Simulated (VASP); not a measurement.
LaBi: relaxation of cell and atoms with PBEsol

The system is LaBi.

```
La Bi
1.0
     0.00000    3.27719    3.27719
     3.27719    0.00000    3.27719
     3.27719    3.27719    0.00000
La Bi
1 1
Cartesian
  0.0000 0.0000 0.0000
  3.2772 3.2772 3.2772
```

| Quantity | Value |
| --- | --- |
| Program | VASP 6.6.1 |
| Task | relaxation of cell and atoms |
| Functional | PBEsol |
| Potentials or basis | VASP PAW PBE potentials, release 64 (La, Bi_d) |
| Cutoff | 600 eV |
| k mesh | 10 × 10 × 10 |
| Occupations | methfessel-paxton, width 0.1 eV |
| Spin | no spin polarisation |
| Further INCAR settings | ALGO = Normal; EDIFF = 1e-07; IBRION = 2; EDIFFG = -0.005; NSW = 90; ISIF = 3 |

| Property | Result |
| --- | --- |
| Pressure after relaxing | 0.0 GPa |
| Band gap on the k mesh | none (metal or under the smearing width) |

Final structure:
```
CELL_PARAMETERS angstrom
0.00000 3.27719 3.27719
3.27719 0.00000 3.27719
3.27719 3.27719 0.00000
ATOMIC_POSITIONS crystal
La 0.00000 0.00000 0.00000
Bi 0.50000 0.50000 0.50000
```

Levels at points of the mesh, in eV from the Fermi level:
| k point | band 10 | band 11 | band 12 | band 13 | band 14 | band 15 | band 16 | band 17 |
| --- | --- | --- | --- | --- | --- | --- | --- | --- |
| (0.00, 0.00, 0.00) | -10.53 | 0.26 | 0.26 | 0.26 | 1.18 | 1.18 | 1.18 | 1.84 |
| (0.50, 0.00, 0.00) | -9.46 | -3.36 | -1.69 | -1.69 | 1.74 | 1.98 | 1.98 | 2.18 |
| (0.50, 0.50, 0.00) | -10.11 | -1.64 | -0.31 | -0.29 | -0.29 | 2.02 | 2.05 | 2.10 |

Wall time 16 s on 4 MPI ranks on Intel(R) Xeon(R) 6975P-C (Granite Rapids), on a shared host, peak memory 0.3 GiB a rank.

Caveat: the relaxation stopped at its first step, so nothing moved; the PAW data sets were made with another functional, which shifts forces and pressure a little; spin-orbit coupling is left out, which moves the levels of the heavy elements.
